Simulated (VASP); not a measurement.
# Sr2NiWO6: the band gap up a ladder of functionals, part 4 of 6

Wanted: bands and gap of Sr2NiWO6 from one functional after another. The start is a cell from a database of measured crystal structures.

VASP 6.6.1, plane waves and PAW; the level of theory is named at each step.

Still holding for the runs below: The cell holds one magnetic atom, so no antiferromagnetic order fits into it. Experiment finds antiferromagnetic order in this phase (below 56 K, arxiv:2303.14370), so this ferromagnetic run describes another state. Spin-orbit coupling is off here; with elements this heavy it splits and shifts levels by tenths of an eV or more.

So far, least gap on mesh and path (eV): step 2 (bands, level LDA, k 4×4×4) 0.355; step 3 (bands, level PBEsol, k 4×4×4) 0.720; step 4 (bands, level r2SCAN, k 4×4×4) 2.12.

## 6. Bands with AM05, k 4×4×4

This step: AM05, spin-polarised from a ferromagnetic start (one magnetic atom a cell); plane waves and PAW (Sr_sv, Ni, W, O) (VASP 6.6.1).

AM05 is built from the electron gas and the surface model, and does well on lattice constants.

File INCAR:

```
SYSTEM = Sr2NiWO6
PREC = Accurate
ENCUT = 520
EDIFF = 1E-06
NELM = 100
ISMEAR = 0
SIGMA = 0.02
LREAL = .FALSE.
ALGO = Normal
GGA = AM
NBANDS = 66
ISPIN = 2
MAGMOM = 0 0 1 0 0 0 0 0 0 0
LASPH = .TRUE.
LMAXMIX = 4
LORBIT = 11
LWAVE = .FALSE.
LCHARG = .FALSE.
KPAR = 8
```

File POSCAR:

```
Sr2NiWO6
1.0
   -2.7785500000      2.7785500000      3.9565500000
    2.7785500000     -2.7785500000      3.9565500000
    2.7785500000      2.7785500000     -3.9565500000
Sr Ni W O
2 1 1 6
Direct
    0.7500000000      0.2500000000      0.5000000000
    0.2500000000      0.7500000000      0.5000000000
    0.0000000000      0.0000000000      0.0000000000
    0.5000000000      0.5000000000      0.0000000000
    0.2270000000      0.2890000000      0.5160000000
    0.2890000000      0.7730000000      0.0620000000
    0.7730000000      0.7110000000      0.4840000000
    0.7110000000      0.2270000000      0.9380000000
    0.2550000000      0.2550000000      0.0000000000
    0.7450000000      0.7450000000      0.0000000000
```

File KPOINTS:

```
Automatic mesh
0
Gamma
4 4 4
0 0 0
```

File KPOINTS_OPT:

```
Line mode
12
Line-mode
Reciprocal
  0.00000000   0.00000000   0.00000000 GAMMA
  0.00000000   0.00000000   0.50000000 X

  0.00000000   0.00000000   0.50000000 X
 -0.24658867   0.24658867   0.50000000 Y

 -0.24658867   0.24658867   0.50000000 Y
 -0.37329434   0.37329434   0.37329434 S

 -0.37329434   0.37329434   0.37329434 S
  0.00000000   0.00000000   0.00000000 GAMMA

  0.00000000   0.00000000   0.00000000 GAMMA
  0.50000000   0.50000000  -0.50000000 Z

  0.50000000   0.50000000  -0.50000000 Z
  0.37329434   0.62670566  -0.37329434 S1

  0.37329434   0.62670566  -0.37329434 S1
  0.00000000   0.50000000   0.00000000 N

  0.00000000   0.50000000   0.00000000 N
  0.25000000   0.25000000   0.25000000 P

  0.25000000   0.25000000   0.25000000 P
  0.50000000   0.50000000  -0.24658867 Y1

  0.50000000   0.50000000  -0.24658867 Y1
  0.50000000   0.50000000  -0.50000000 Z

  0.00000000   0.00000000   0.50000000 X
  0.25000000   0.25000000   0.25000000 P
```

PAW data sets: Sr_sv, Ni, W and O (PBE family, release 64).

Command:

```console
> mpirun -np 8 vasp_std
```

The log of the run:

```text
[... set-up lines as in an earlier step ...]
 entering main loop
       N       E                     dE             d eps       ncg     rms          rms(c)
DAV:   1     0.600554244988E+03    0.60055E+03   -0.32780E+04  3696   0.111E+03
DAV:   2    -0.237511209036E+02   -0.62431E+03   -0.57018E+03  3954   0.321E+02
DAV:   3    -0.869615017596E+02   -0.63210E+02   -0.60292E+02  4500   0.105E+02
DAV:   4    -0.901237946145E+02   -0.31623E+01   -0.31282E+01  5462   0.187E+01
[...]
DAV:  19    -0.761070118563E+02   -0.39488E-04   -0.40319E-05  5294   0.409E-02    0.542E-02
DAV:  20    -0.761070140863E+02   -0.22301E-05   -0.18973E-05  4950   0.349E-02    0.201E-02
DAV:  21    -0.761070145081E+02   -0.42182E-06   -0.25639E-06  3306   0.927E-03
   1 F= -.76107015E+02 E0= -.76107015E+02  d E =-.210578E-18  mag=     1.9995
 Start KPOINTS_OPT (optional k-point list driver)
k-point batch [1-14\132]
       N       E                     dE             ncg
DAV:   1     0.393027827755E+04   -0.11835E+05     3696
DAV:   2    -0.424905084076E+04   -0.81793E+04     3928
DAV:   3    -0.512641357723E+04   -0.87736E+03     4676
DAV:   4    -0.516206578902E+04   -0.35652E+02     5120
DAV:   5    -0.516282489793E+04   -0.75911E+00     4968
DAV:   6    -0.516283642243E+04   -0.11524E-01     4982
DAV:   7    -0.516283662368E+04   -0.20126E-03     5056
DAV:   8    -0.516283662601E+04   -0.23287E-05     3942
DAV:   9    -0.516283662609E+04   -0.76799E-07     2976
[...]
k-point batch [127-132\132]
       N       E                     dE             ncg
DAV:   1     0.166015498392E+05   -0.98867E+04     1584
DAV:   2     0.130454706092E+05   -0.35561E+04     1696
DAV:   3     0.126669180898E+05   -0.37855E+03     2026
DAV:   4     0.126513885693E+05   -0.15530E+02     2176
DAV:   5     0.126510522617E+05   -0.33631E+00     2192
DAV:   6     0.126510476665E+05   -0.45953E-02     2142
DAV:   7     0.126510476030E+05   -0.63509E-04     2192
DAV:   8     0.126510476022E+05   -0.80303E-06     1648
```

It took 2.6 min on 8 MPI ranks of Intel Xeon 6975P-C (Granite Rapids), shared host; peak memory 4 GiB.

From OUTCAR (step 6):

```text
  Total       -0.6830133     -0.6830133     -1.4864725      0.0000028     -0.0000000      0.0000000
  in kB       -8.9562598     -8.9562598    -19.4919095      0.0000371     -0.0000000      0.0000000
  external PRESSURE =     -12.4681430 kB  Pullay stress =       0.0000000 kB

 POSITION                                       TOTAL-FORCE (eV/Angst)
 -----------------------------------------------------------------------------------
     -0.00000      2.77855      1.97828         0.000000      0.000000     -0.000000
      2.77855     -0.00000      1.97828         0.000000      0.000000     -0.000000
      0.00000      0.00000      0.00000         0.000000      0.000000      0.000000
      0.00000      0.00000      3.95655         0.000000      0.000000     -0.000000
      1.60600      1.26146      0.00000        -0.113351     -0.207328      0.000000
      1.51709     -1.17255      3.95655         0.207328     -0.113351     -0.000000
      1.17255      1.51709      3.95655         0.113351      0.207328     -0.000000
      1.26146      3.95110     -0.00000        -0.207328      0.113351      0.000000
      0.00000      0.00000      2.01784         0.000000      0.000000      0.269359
      0.00000      0.00000      5.89526         0.000000     -0.000000     -0.269359
 -----------------------------------------------------------------------------------
    total drift:                               -0.000000      0.000000     -0.000000

  FREE ENERGIE OF THE ION-ELECTRON SYSTEM (eV)
  ---------------------------------------------------
  free  energy   TOTEN  =       -76.1070145081 eV

  energy  without entropy=      -76.1070145081  energy(sigma->0) =      -76.10701451

 magnetization (x)
# of ion       s       p       d       tot
------------------------------------------
    1       -0.000  -0.000  -0.002  -0.003
    2       -0.000  -0.000  -0.002  -0.003
    3        0.002   0.002   1.555   1.558
    4        0.014   0.034   0.020   0.068
    5        0.008   0.058   0.000   0.066
    6        0.008   0.058   0.000   0.066
    7        0.008   0.058   0.000   0.066
    8        0.008   0.058   0.000   0.066
    9        0.008   0.055   0.000   0.063
   10        0.008   0.055   0.000   0.063
--------------------------------------------------
tot          0.062   0.378   1.569   2.009

[... 2 parts as in an earlier step ...]

[... 1 further part left out ...]
[key lines of the parts left out:]
E-fermi :   4.5811
```

Spin up. The electronic bands at the labelled points (eV, zero at the valence-band top; v1 is the highest filled band, c1 the lowest empty one):

```csv
point,v4,v3,v2,v1,c1,c2,c3,c4
Γ,-1.50,-1.39,-1.39,-1.19,1.99,1.99,2.13,4.18
0.45 of the way,-1.44,-1.25,-1.21,-0.51,1.91,2.20,2.30,4.92
X,-1.47,-1.26,-1.02,-0.78,1.82,2.61,2.62,5.29
0.45 of the way,-1.28,-1.14,-1.03,-0.73,1.87,2.50,2.62,5.45
Y,-1.30,-1.08,-1.03,-0.57,2.11,2.19,2.63,5.72
0.45 of the way,-1.19,-1.04,-1.00,-0.59,2.06,2.27,2.61,5.64
S,-1.11,-1.07,-0.90,-0.66,1.99,2.43,2.50,5.59
0.45 of the way,-1.37,-1.33,-0.92,-0.18,2.04,2.14,2.16,5.40
Γ,-1.50,-1.39,-1.39,-1.19,1.99,1.99,2.13,4.18
0.45 of the way,-1.50,-1.29,-1.29,-0.36,2.03,2.19,2.19,4.84
Z,-1.50,-1.02,-1.02,-0.97,1.91,2.64,2.64,5.13
0.45 of the way,-1.22,-1.04,-1.03,-0.95,1.93,2.59,2.61,5.24
S1,-1.11,-1.07,-0.90,-0.66,1.99,2.43,2.50,5.59
0.55 of the way,-1.30,-1.22,-0.34,-0.23,2.03,2.16,2.26,6.05
N,-1.41,-1.35,-0.10,0.00,1.93,2.03,2.19,6.04
0.45 of the way,-1.38,-1.19,-0.46,-0.20,2.04,2.09,2.39,6.16
P,-1.31,-1.31,-0.79,-0.56,2.13,2.13,2.65,5.90
0.45 of the way,-1.25,-1.11,-0.79,-0.59,1.91,2.44,2.53,5.72
Y1,-1.30,-1.08,-1.03,-0.57,2.11,2.19,2.63,5.72
0.45 of the way,-1.13,-1.10,-1.02,-0.80,1.98,2.43,2.64,5.41
Z,-1.50,-1.02,-1.02,-0.97,1.91,2.64,2.64,5.13
jump to X,-1.47,-1.26,-1.02,-0.78,1.82,2.61,2.62,5.29
0.45 of the way,-1.39,-1.08,-0.92,-0.78,1.88,2.49,2.63,5.50
P,-1.31,-1.31,-0.79,-0.56,2.13,2.13,2.65,5.90
```

Of the projections kept (Sr, Ni, W, O), the largest for each band there; the rest of the weight can lie on other orbitals:

```csv
point,v4,v3,v2,v1,c1,c2,c3,c4
Γ,Ni 0.76,O 0.90,O 0.90,Ni 0.56,W 0.65,W 0.65,W 0.65,Sr 0.93
X,Ni 0.77,Ni 0.75,Ni 0.67,Ni 0.62,W 0.74,W 0.66,W 0.67,W 0.48
Y,Ni 0.62,Ni 0.64,Ni 0.67,Ni 0.57,W 0.72,W 0.70,W 0.67,W 0.44
S,Ni 0.66,Ni 0.66,Ni 0.66,Ni 0.55,W 0.73,W 0.69,W 0.68,W 0.46
Γ,Ni 0.76,O 0.90,O 0.90,Ni 0.56,W 0.65,W 0.65,W 0.65,Sr 0.93
Z,Ni 0.76,Ni 0.67,Ni 0.67,Ni 0.63,W 0.73,W 0.67,W 0.67,W 0.49
```

The gap is 0.54 eV, between states of opposite spin. Against LDA that is +0.18 eV; the cost is about the same.

## 7. Bands with LAK, k 4×4×4

This step: LAK, spin-polarised from a ferromagnetic start (one magnetic atom a cell); plane waves and PAW (Sr_sv, Ni, W, O) (VASP 6.6.1).

LAK is a meta-GGA built to open gaps without exact exchange.

INCAR, as its differences from that of step 6:

```diff
@@ -9,3 +9,4 @@
 ALGO = Normal
-GGA = AM
+METAGGA = LAK
+LASPH = .TRUE.
 NBANDS = 66
@@ -13,3 +14,2 @@
 MAGMOM = 0 0 1 0 0 0 0 0 0 0
-LASPH = .TRUE.
 LMAXMIX = 4
```

POSCAR is that of step 6.

KPOINTS is that of step 6.

KPOINTS_OPT is that of step 6.

Command:

```console
> mpirun -np 8 vasp_std
```

The log of the run:

```text
[... set-up lines as in an earlier step ...]
 entering main loop
       N       E                     dE             d eps       ncg     rms          rms(c)
DAV:   1     0.685288822475E+03    0.68529E+03   -0.32918E+04  3696   0.112E+03
DAV:   2     0.550708076057E+02   -0.63022E+03   -0.57597E+03  3944   0.325E+02
DAV:   3    -0.102844937598E+02   -0.65355E+02   -0.61871E+02  4810   0.106E+02
DAV:   4    -0.145488963517E+02   -0.42644E+01   -0.38146E+01  6192   0.191E+01
[...]
DAV:  17     0.403172008108E+02   -0.35364E-05   -0.39591E-06  4384   0.208E-02    0.140E-02
DAV:  18     0.403171977731E+02   -0.30377E-05   -0.56708E-06  3550   0.240E-02    0.546E-03
DAV:  19     0.403171970981E+02   -0.67501E-06   -0.16391E-06  2478   0.620E-03
   1 F= 0.40317197E+02 E0= 0.40317197E+02  d E =-.683583E-11  mag=     2.0001
 Start KPOINTS_OPT (optional k-point list driver)
k-point batch [1-14\132]
       N       E                     dE             ncg
DAV:   1     0.381478323121E+04   -0.11950E+05     3696
DAV:   2    -0.480402199207E+04   -0.86188E+04     3976
DAV:   3    -0.568103724453E+04   -0.87702E+03     4470
DAV:   4    -0.572025251913E+04   -0.39215E+02     5224
DAV:   5    -0.572120211233E+04   -0.94959E+00     5040
DAV:   6    -0.572121558027E+04   -0.13468E-01     4910
DAV:   7    -0.572121586040E+04   -0.28013E-03     5104
DAV:   8    -0.572121586352E+04   -0.31202E-05     3880
DAV:   9    -0.572121586361E+04   -0.87160E-07     3032
[...]
k-point batch [127-132\132]
       N       E                     dE             ncg
DAV:   1     0.165525288124E+05   -0.99358E+04     1584
DAV:   2     0.128104364312E+05   -0.37421E+04     1688
DAV:   3     0.124272801361E+05   -0.38316E+03     1992
DAV:   4     0.124125947004E+05   -0.14685E+02     2150
DAV:   5     0.124121313219E+05   -0.46338E+00     2256
DAV:   6     0.124121249028E+05   -0.64192E-02     2086
DAV:   7     0.124121247598E+05   -0.14297E-03     2256
DAV:   8     0.124121247587E+05   -0.11468E-05     1616
DAV:   9     0.124121247586E+05   -0.36784E-07     1304
```

Run time: 7.8 min. Hardware: 8 MPI ranks; peak memory 4.2 GiB; 53 min of CPU time.

OUTCAR, selected parts (step 7):

```text
  Total        3.5808764      3.5808764      3.0678489     -0.0001190     -0.0000000      0.0000000
  in kB       46.9555397     46.9555397     40.2282805     -0.0015609     -0.0000000      0.0000000
  external PRESSURE =      44.7131200 kB  Pullay stress =       0.0000000 kB

 POSITION                                       TOTAL-FORCE (eV/Angst)
 -----------------------------------------------------------------------------------
     -0.00000      2.77855      1.97828        -0.000000     -0.000000     -0.000000
      2.77855     -0.00000      1.97828        -0.000000     -0.000000      0.000000
      0.00000      0.00000      0.00000        -0.000000     -0.000000     -0.000000
      0.00000      0.00000      3.95655        -0.000000     -0.000000      0.000000
      1.60600      1.26146      0.00000         0.033722     -0.039782     -0.000000
      1.51709     -1.17255      3.95655         0.039782      0.033722     -0.000000
      1.17255      1.51709      3.95655        -0.033722      0.039782      0.000000
      1.26146      3.95110     -0.00000        -0.039782     -0.033722      0.000000
      0.00000      0.00000      2.01784        -0.000000     -0.000000      0.537152
      0.00000      0.00000      5.89526        -0.000000     -0.000000     -0.537152
 -----------------------------------------------------------------------------------
    total drift:                               -0.000000      0.000000     -0.000000

  FREE ENERGIE OF THE ION-ELECTRON SYSTEM (eV)
  ---------------------------------------------------
  free  energy   TOTEN  =        40.3171970981 eV

  energy  without entropy=       40.3171970981  energy(sigma->0) =       40.31719710

 magnetization (x)
# of ion       s       p       d       tot
------------------------------------------
    1       -0.000  -0.000  -0.002  -0.002
    2       -0.000  -0.000  -0.002  -0.002
    3        0.005   0.003   1.707   1.715
    4        0.012   0.022   0.029   0.063
    5        0.006   0.037   0.000   0.043
    6        0.006   0.037   0.000   0.043
    7        0.006   0.037   0.000   0.043
    8        0.006   0.037   0.000   0.043
    9        0.006   0.036   0.000   0.042
   10        0.006   0.036   0.000   0.042
--------------------------------------------------
tot          0.055   0.243   1.732   2.031

[... 2 parts as in an earlier step ...]

[... 1 further part left out ...]
[key lines of the parts left out:]
E-fermi :   4.1581
```

At this level the cell is under a pressure of 4.5 GPa, so at these settings it is away from equilibrium.

Spin up. Electronic bands along the path, in eV, zero at the valence-band top; v1 is the highest filled band, c1 the lowest empty one:

```csv
point,v4,v3,v2,v1,c1,c2,c3,c4
Γ,-1.58,-1.13,-1.06,-1.06,2.78,2.78,2.92,5.14
0.45 of the way,-1.17,-1.13,-1.06,-0.54,2.71,3.02,3.12,5.90
X,-1.42,-1.13,-0.96,-0.75,2.63,3.43,3.44,6.25
0.45 of the way,-1.19,-1.19,-0.97,-0.73,2.69,3.33,3.44,6.40
Y,-1.18,-1.08,-0.97,-0.61,2.94,3.03,3.44,6.67
0.45 of the way,-1.10,-1.05,-0.98,-0.63,2.90,3.09,3.42,6.59
S,-1.04,-1.00,-1.00,-0.69,2.82,3.25,3.32,6.54
0.45 of the way,-1.22,-1.16,-1.04,-0.17,2.87,2.98,2.98,6.38
Γ,-1.58,-1.13,-1.06,-1.06,2.78,2.78,2.92,5.14
0.45 of the way,-1.40,-1.17,-1.17,-0.36,2.83,3.01,3.01,5.81
Z,-1.52,-0.98,-0.96,-0.96,2.72,3.45,3.45,6.08
0.45 of the way,-1.31,-1.00,-0.98,-0.97,2.75,3.40,3.42,6.18
S1,-1.04,-1.00,-1.00,-0.69,2.82,3.25,3.32,6.54
0.55 of the way,-1.23,-1.15,-0.36,-0.23,2.88,3.00,3.09,7.08
N,-1.40,-1.33,-0.09,0.00,2.80,2.88,3.03,7.10
0.45 of the way,-1.30,-1.12,-0.48,-0.21,2.89,2.93,3.22,7.19
P,-1.20,-1.20,-0.76,-0.61,2.96,2.96,3.47,6.88
0.45 of the way,-1.29,-1.04,-0.80,-0.62,2.74,3.26,3.35,6.69
Y1,-1.18,-1.08,-0.97,-0.61,2.94,3.03,3.44,6.67
0.45 of the way,-1.11,-1.03,-0.96,-0.88,2.81,3.25,3.45,6.36
Z,-1.52,-0.98,-0.96,-0.96,2.72,3.45,3.45,6.08
jump to X,-1.42,-1.13,-0.96,-0.75,2.63,3.43,3.44,6.25
0.45 of the way,-1.22,-1.02,-1.00,-0.75,2.69,3.31,3.45,6.46
P,-1.20,-1.20,-0.76,-0.61,2.96,2.96,3.47,6.88
```

Of the projections kept (Sr, Ni, W, O), the largest for each band there; the rest of the weight can lie on other orbitals:

```csv
point,v4,v3,v2,v1,c1,c2,c3,c4
Γ,O 0.95,O 0.71,O 0.95,O 0.95,W 0.70,W 0.70,W 0.71,Sr 0.94
X,Ni 0.71,O 0.96,Ni 0.59,Ni 0.54,W 0.78,W 0.69,W 0.70,W 0.51
Y,O 0.53,Ni 0.47,Ni 0.61,Ni 0.49,W 0.75,W 0.74,W 0.70,W 0.48
S,Ni 0.58,Ni 0.55,Ni 0.58,Ni 0.45,W 0.76,W 0.72,W 0.71,W 0.49
Γ,O 0.95,O 0.71,O 0.95,O 0.95,W 0.70,W 0.70,W 0.71,Sr 0.94
Z,O 0.51,O 0.59,Ni 0.60,Ni 0.60,W 0.77,W 0.70,W 0.70,W 0.51
```

The gap is 2.41 eV, between states of opposite spin. Against LDA that is +2.06 eV; this run took 2.8 times the core time.

(Part 4 of 6 ends here.)

[Lines on the potential files, build, host, timing and source positions are cut from VASP's logs without a mark.]

[Logs are printed without paths, hosts, clocks, repeated set-up lines and the standing remarks that a program may print on its own settings, such as how far it seeks lower states.]

[Hosts, paths, dates, database ids (printed as entryN), source tags and the programs' standing remarks are cut or masked in the printed files.]

[A measured line is paired with the nearest computed mode of its activity, which favours agreement.]

[In band tables of VASP the shares of atoms and orbitals are scaled to a sum of 1 inside the atoms' spheres.]
